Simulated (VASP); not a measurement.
# Nb2AlC (P6_3/mmc) in VASP: a series of runs, part 2 of 2

VASP 6.6.1. Earlier steps stand in the parts before.

### 3 Single point, PBEsol, collinear spin

This run uses another cell than the first one, of 14.71 Å³/atom.

The input, INCAR:

```
PREC = Accurate
ENCUT = 600
EDIFF = 1E-6
ISMEAR = 0
SIGMA = 0.1
LREAL = F
LASPH = T
NELM = 200
ALGO = Normal
ISIF = 2
LWAVE = F
LCHARG = F
ISPIN = 2
MAGMOM = 0 0 1 1 1 1 0 0
LORBIT = 11
LMAXMIX = 4
GGA = PS
NBANDS = 47
GGA_COMPAT = F
```

The input, KPOINTS:

```
Automatic mesh
0
Gamma
  6 6 2
```

The input, POSCAR:

```
Nb2AlC
1.0
    3.1225695162      0.0000000000      0.0000000000
   -1.5612847581      2.7042245261      0.0000000000
    0.0000000000      0.0000000000     13.9380655300
Al Nb C
2 4 2
Direct
    0.3333333300      0.6666666700      0.7500000000
    0.6666666700      0.3333333300      0.2500000000
    0.3333333300      0.6666666700      0.0897486000
    0.6666666700      0.3333333300      0.5897486000
    0.6666666700      0.3333333300      0.9102514000
    0.3333333300      0.6666666700      0.4102514000
    0.0000000000      0.0000000000      0.0000000000
    0.0000000000      0.0000000000      0.5000000000
```

Potentials or basis: VASP PAW PBE potentials, release 64 (Al, Nb_sv, C).

Command:

```sh
$ cat potpaw_PBE.64/Al/POTCAR potpaw_PBE.64/Nb_sv/POTCAR potpaw_PBE.64/C/POTCAR > POTCAR
$ mpirun -np 1 vasp_std > vasp.out
```

OUTCAR:

```text
PREC = Accurate
   ENCUT = 600
   EDIFF = 1E-6
   ISMEAR = 0
   LREAL = F
   LASPH = T
   NELM = 200
   ISIF = 2
   ISPIN = 2
   LORBIT = 11
   GGA = PS

 ion  position               nearest neighbor table
   1  0.333  0.667  0.750-   4 2.87   5 2.87   4 2.87   5 2.87   4 2.87   5 2.87
   2  0.667  0.333  0.250-   3 2.87   6 2.87   3 2.87   6 2.87   3 2.87   6 2.87
   3  0.333  0.667  0.090-   7 2.19   7 2.19   7 2.19   2 2.87   2 2.87   2 2.87
   4  0.667  0.333  0.590-   8 2.19   8 2.19   8 2.19   1 2.87   1 2.87   1 2.87
   5  0.667  0.333  0.910-   7 2.19   7 2.19   7 2.19   1 2.87   1 2.87   1 2.87
   6  0.333  0.667  0.410-   8 2.19   8 2.19   8 2.19   2 2.87   2 2.87   2 2.87
   7  0.000  0.000  0.000-   3 2.19   5 2.19   3 2.19   5 2.19   5 2.19   3 2.19
   8  0.000  0.000  0.500-   4 2.19   6 2.19   6 2.19   4 2.19   4 2.19   6 2.19

  LATTYP: Found a hexagonal cell.
 ALAT       =     3.1225695162
 C/A-ratio  =     4.4636525969

  Lattice vectors:

 A1 = (   3.1225695162,   0.0000000000,   0.0000000000)
 A2 = (  -1.5612847581,   2.7042245261,   0.0000000000)
 A3 = (   0.0000000000,   0.0000000000,  13.9380655300)

Analysis of symmetry for initial positions (statically):
=====================================================================
 Subroutine PRICEL returns:
 Original cell was already a primitive cell.

 Routine SETGRP: Setting up the symmetry group for a
 hexagonal supercell.

 Subroutine GETGRP returns: Found 24 space group operations
 (whereof 12 operations were pure point group operations)
 out of a pool of 24 trial point group operations.

The static configuration has the point symmetry D_3d.
 The point group associated with its full space group is D_6h.

Analysis of symmetry for dynamics (positions and initial velocities):
=====================================================================
 Subroutine PRICEL returns:
 Original cell was already a primitive cell.

 Routine SETGRP: Setting up the symmetry group for a
 hexagonal supercell.

 Subroutine GETGRP returns: Found 24 space group operations
 (whereof 12 operations were pure point group operations)
 out of a pool of 24 trial point group operations.

The dynamic configuration has the point symmetry D_3d.
 The point group associated with its full space group is D_6h.

Analysis of structural, dynamic, and magnetic symmetry:
=====================================================================
 Subroutine PRICEL returns:
 Original cell was already a primitive cell.

 Routine SETGRP: Setting up the symmetry group for a
 hexagonal supercell.

 Subroutine GETGRP returns: Found 24 space group operations
 (whereof 12 operations were pure point group operations)
 out of a pool of 24 trial point group operations.

The overall configuration has the point symmetry D_3d.
 The point group associated with its full space group is D_6h.

 Subroutine INISYM returns: Found 24 space group operations
 (whereof 12 operations are pure point group operations),
 and found     1 'primitive' translations

----------------------------------------------------------------------------------------

                                     Primitive cell

[... 103 lines left out ...]
   NUPDOWN=      -1.0000    fix difference up-down
   EMIN   =  10.00;   EMAX   =-10.00  energy-range for DOS
   EFERMI =   0.00;   METHOD = LEGACY
   ISMEAR =     0;   SIGMA  =   0.10  broadening in eV -4-tet -1-fermi 0-gaus
   EFERMI_NEDOS =   21; number of points for ismear=-14 and -15
   IALGO  =     38    algorithm
   IMIX   =      4    mixing-type and parameters
     AMIX     =   0.40;   BMIX     =  1.00
     AMIX_MAG =   1.60;   BMIX_MAG =  1.00
  volume/ion in A,a.u.               =      14.71        99.28
  Fermi-wavevector in a.u.,A,eV,Ry     =   1.350010  2.551149 24.796989  1.822527
  Thomas-Fermi vector in A             =   2.477550
   LORBIT       =     11    0 simple, 1 ext, 2 COOP (PROOUT), +10 PAW based schemes
   GGA     = PS    functional components
   LHFCALC =     F    Hartree Fock is set to
   AEXX    =    0.0000 exact exchange contribution
   IVDW    =     0    specifies the selected vdW correction
   LEPSILON=     F    determine dielectric tensor
   LRPA    =     F    only Hartree local field effects (RPA)
 spin polarized calculation
 Gauss-broadening in eV      SIGMA  =   0.10
  energy-cutoff  :      600.00
  volume of cell :      117.69
 maximum number of plane-waves:      3956
 NGX is ok and might be reduce to    28
   NGX = 13   NGY = 13   NGZ = 55

 number of electron      66.0000002 magnetization       0.0009246

 number of electron      66.0000002 magnetization      -0.0008230

 Free energy of the ion-electron system (eV)
  ---------------------------------------------------
  ext. energy  EPLUGINS =         0.00000000
  ---------------------------------------------------
  free energy    TOTEN  =       -75.96495270 eV

  energy without entropy =      -75.95472643  energy(sigma->0) =      -75.95983956

 E-fermi :  10.0038     XC(G=0): -11.9770

 val. band max:        9.9448818422   @ k =   0.1667   0.0000   0.0000
 cond. band min:      10.0847904076   @ k =   0.3333   0.1667   0.0000
 fundamental gap:      0.1399085654
 Fermi energy:        10.0037988410

 spin component 1

 k-point     1 :       0.0000    0.0000    0.0000
  band No.  band energies     occupation
      1     -44.9308      1.00000
      2     -44.9306      1.00000
      3     -44.8565      1.00000
      4     -44.8563      1.00000
      5     -21.3802      1.00000
      6     -21.3731      1.00000
[... 661 lines left out ...]
     44      13.7967      0.00000
     45      15.1381      0.00000
 Fermi energy:        10.0037988410

 spin component 2

 k-point     1 :       0.0000    0.0000    0.0000
  band No.  band energies     occupation
      1     -44.9308      1.00000
      2     -44.9307      1.00000
      3     -44.8565      1.00000
      4     -44.8564      1.00000
      5     -21.3803      1.00000
      6     -21.3732      1.00000
[... 661 lines left out ...]
     44      13.7966      0.00000
     45      15.1381      0.00000
 [bands above 45 left out]

------------------------ aborting loop because EDIFF is reached ----------------------------------------

  FORCE on cell =-STRESS in cart. coord.  units (eV):
  Direction    XX          YY          ZZ          XY          YZ          ZX
  --------------------------------------------------------------------------------------
  -------------------------------------------------------------------------------------
  Total       -5.0886796     -5.0886796     -3.9940911     -0.0000000      0.0000000     -0.0000000
  in kB      -69.2720960    -69.2720960    -54.3714841     -0.0000000      0.0000000     -0.0000000
  external PRESSURE =     -64.3052253 kB  Pullay stress =       0.0000000 kB

 VOLUME and BASIS-vectors are now :
 -----------------------------------------------------------------------------
  energy-cutoff  :      600.00
  volume of cell :      117.69
      direct lattice vectors                 reciprocal lattice vectors
     3.122569516  0.000000000  0.000000000     0.320249075  0.184895890  0.000000000
    -1.561284758  2.704224526  0.000000000     0.000000000  0.369791780  0.000000000
     0.000000000  0.000000000 13.938065530     0.000000000  0.000000000  0.071745968

 POSITION                                       TOTAL-FORCE (eV/Angst)
 -----------------------------------------------------------------------------------
     -0.00000      1.80282     10.45355         0.000000      0.000000      0.000000
      1.56128      0.90141      3.48452         0.000000      0.000000      0.000000
     -0.00000      1.80282      1.25092         0.000000      0.000000     -0.321845
      1.56128      0.90141      8.21995        -0.000000     -0.000000     -0.321845
      1.56128      0.90141     12.68714        -0.000000     -0.000000      0.321845
     -0.00000      1.80282      5.71811         0.000000      0.000000      0.321845
      0.00000      0.00000      0.00000         0.000000      0.000000      0.000000
      0.00000      0.00000      6.96903         0.000000      0.000000      0.000000
 -----------------------------------------------------------------------------------
    total drift:                               -0.000023      0.000013     -0.000001

  FREE ENERGIE OF THE ION-ELECTRON SYSTEM (eV)
  ---------------------------------------------------
  free  energy   TOTEN  =       -75.9649526976 eV

  energy  without entropy=      -75.9547264253  energy(sigma->0) =      -75.95983956

 total charge

# of ion       s       p       d       tot
------------------------------------------
    1        0.423   0.365   0.000   0.788
    2        0.423   0.365   0.000   0.788
    3        2.172   6.050   2.435  10.657
    4        2.172   6.050   2.435  10.657
    5        2.172   6.050   2.435  10.657
    6        2.172   6.050   2.435  10.657
    7        0.881   1.522   0.000   2.404
    8        0.881   1.522   0.000   2.404
--------------------------------------------------
tot         11.297  27.974   9.739  49.010

 magnetization (x)

# of ion       s       p       d       tot
------------------------------------------
    1        0.000   0.000   0.000   0.000
    2        0.000   0.000   0.000   0.000
    3       -0.000   0.000  -0.000  -0.000
    4       -0.000   0.000  -0.000  -0.000
    5       -0.000   0.000  -0.000  -0.000
    6       -0.000   0.000  -0.000  -0.000
    7       -0.000  -0.000   0.000  -0.000
    8       -0.000  -0.000   0.000  -0.000
--------------------------------------------------
tot         -0.000  -0.000  -0.000  -0.000
```

Run time: 9.3 min. Hardware: 1 thread of Intel Xeon 8259CL, shared host; peak memory 0.43 GiB.

Results:

* Free energy: -75.9650 eV
* Pressure: -6.4 GPa
* Largest force: 0.322 eV/Å
* Band gap on the k mesh: zero (filled and empty bands overlap)
* Net moment: 0.00 μB per cell
* Valence electrons inside the program's atomic spheres: Al 0.79; Nb 10.66; C 2.40

Forces in eV/Å, atoms in the order of the input:
```
Al   0.000  0.000  0.000
Al   0.000  0.000  0.000
Nb   0.000  0.000 -0.322
Nb   0.000  0.000 -0.322
Nb   0.000  0.000  0.322
Nb   0.000  0.000  0.322
C    0.000  0.000  0.000
C    0.000  0.000  0.000
```

Levels at points of the mesh, in eV from the Fermi level:
Spin up:
```tsv
k point	band 30	band 31	band 32	band 33	band 34	band 35	band 36	band 37
(0.00, 0.00, 0.00)	-0.77	-0.22	-0.22	-0.19	-0.19	1.12	1.12	1.23
(0.50, 0.00, 0.00)	-2.40	-1.28	-1.17	1.20	1.53	1.76	1.84	2.00
(0.00, 0.00, 0.50)	-0.97	-0.21	-0.21	-0.21	-0.21	1.18	1.18	1.18
(0.50, 0.00, 0.50)	-2.66	-1.22	-1.22	1.61	1.61	1.73	1.73	1.94
```
Spin down:
```
           k point  band 29  band 30  band 31  band 32  band 33  band 34  band 35  band 36  band 37  band 38
(0.00, 0.00, 0.00)    -1.39    -0.77    -0.22    -0.22    -0.19    -0.19     1.12     1.12     1.23     1.23
(0.50, 0.00, 0.00)    -2.77    -2.40    -1.28    -1.17     1.20     1.53     1.76     1.84     2.00     2.31
(0.00, 0.00, 0.50)    -0.97    -0.97    -0.21    -0.21    -0.21    -0.21     1.18     1.18     1.18     1.18
(0.50, 0.00, 0.50)    -2.66    -2.66    -1.22    -1.22     1.61     1.61     1.73     1.73     1.94     1.94
```

Caveat: the k points lie up to 0.39 Å⁻¹ apart, too coarse for converged energies and pressures of a metal; the PAW data sets were made with another functional, which shifts forces and pressure a little.
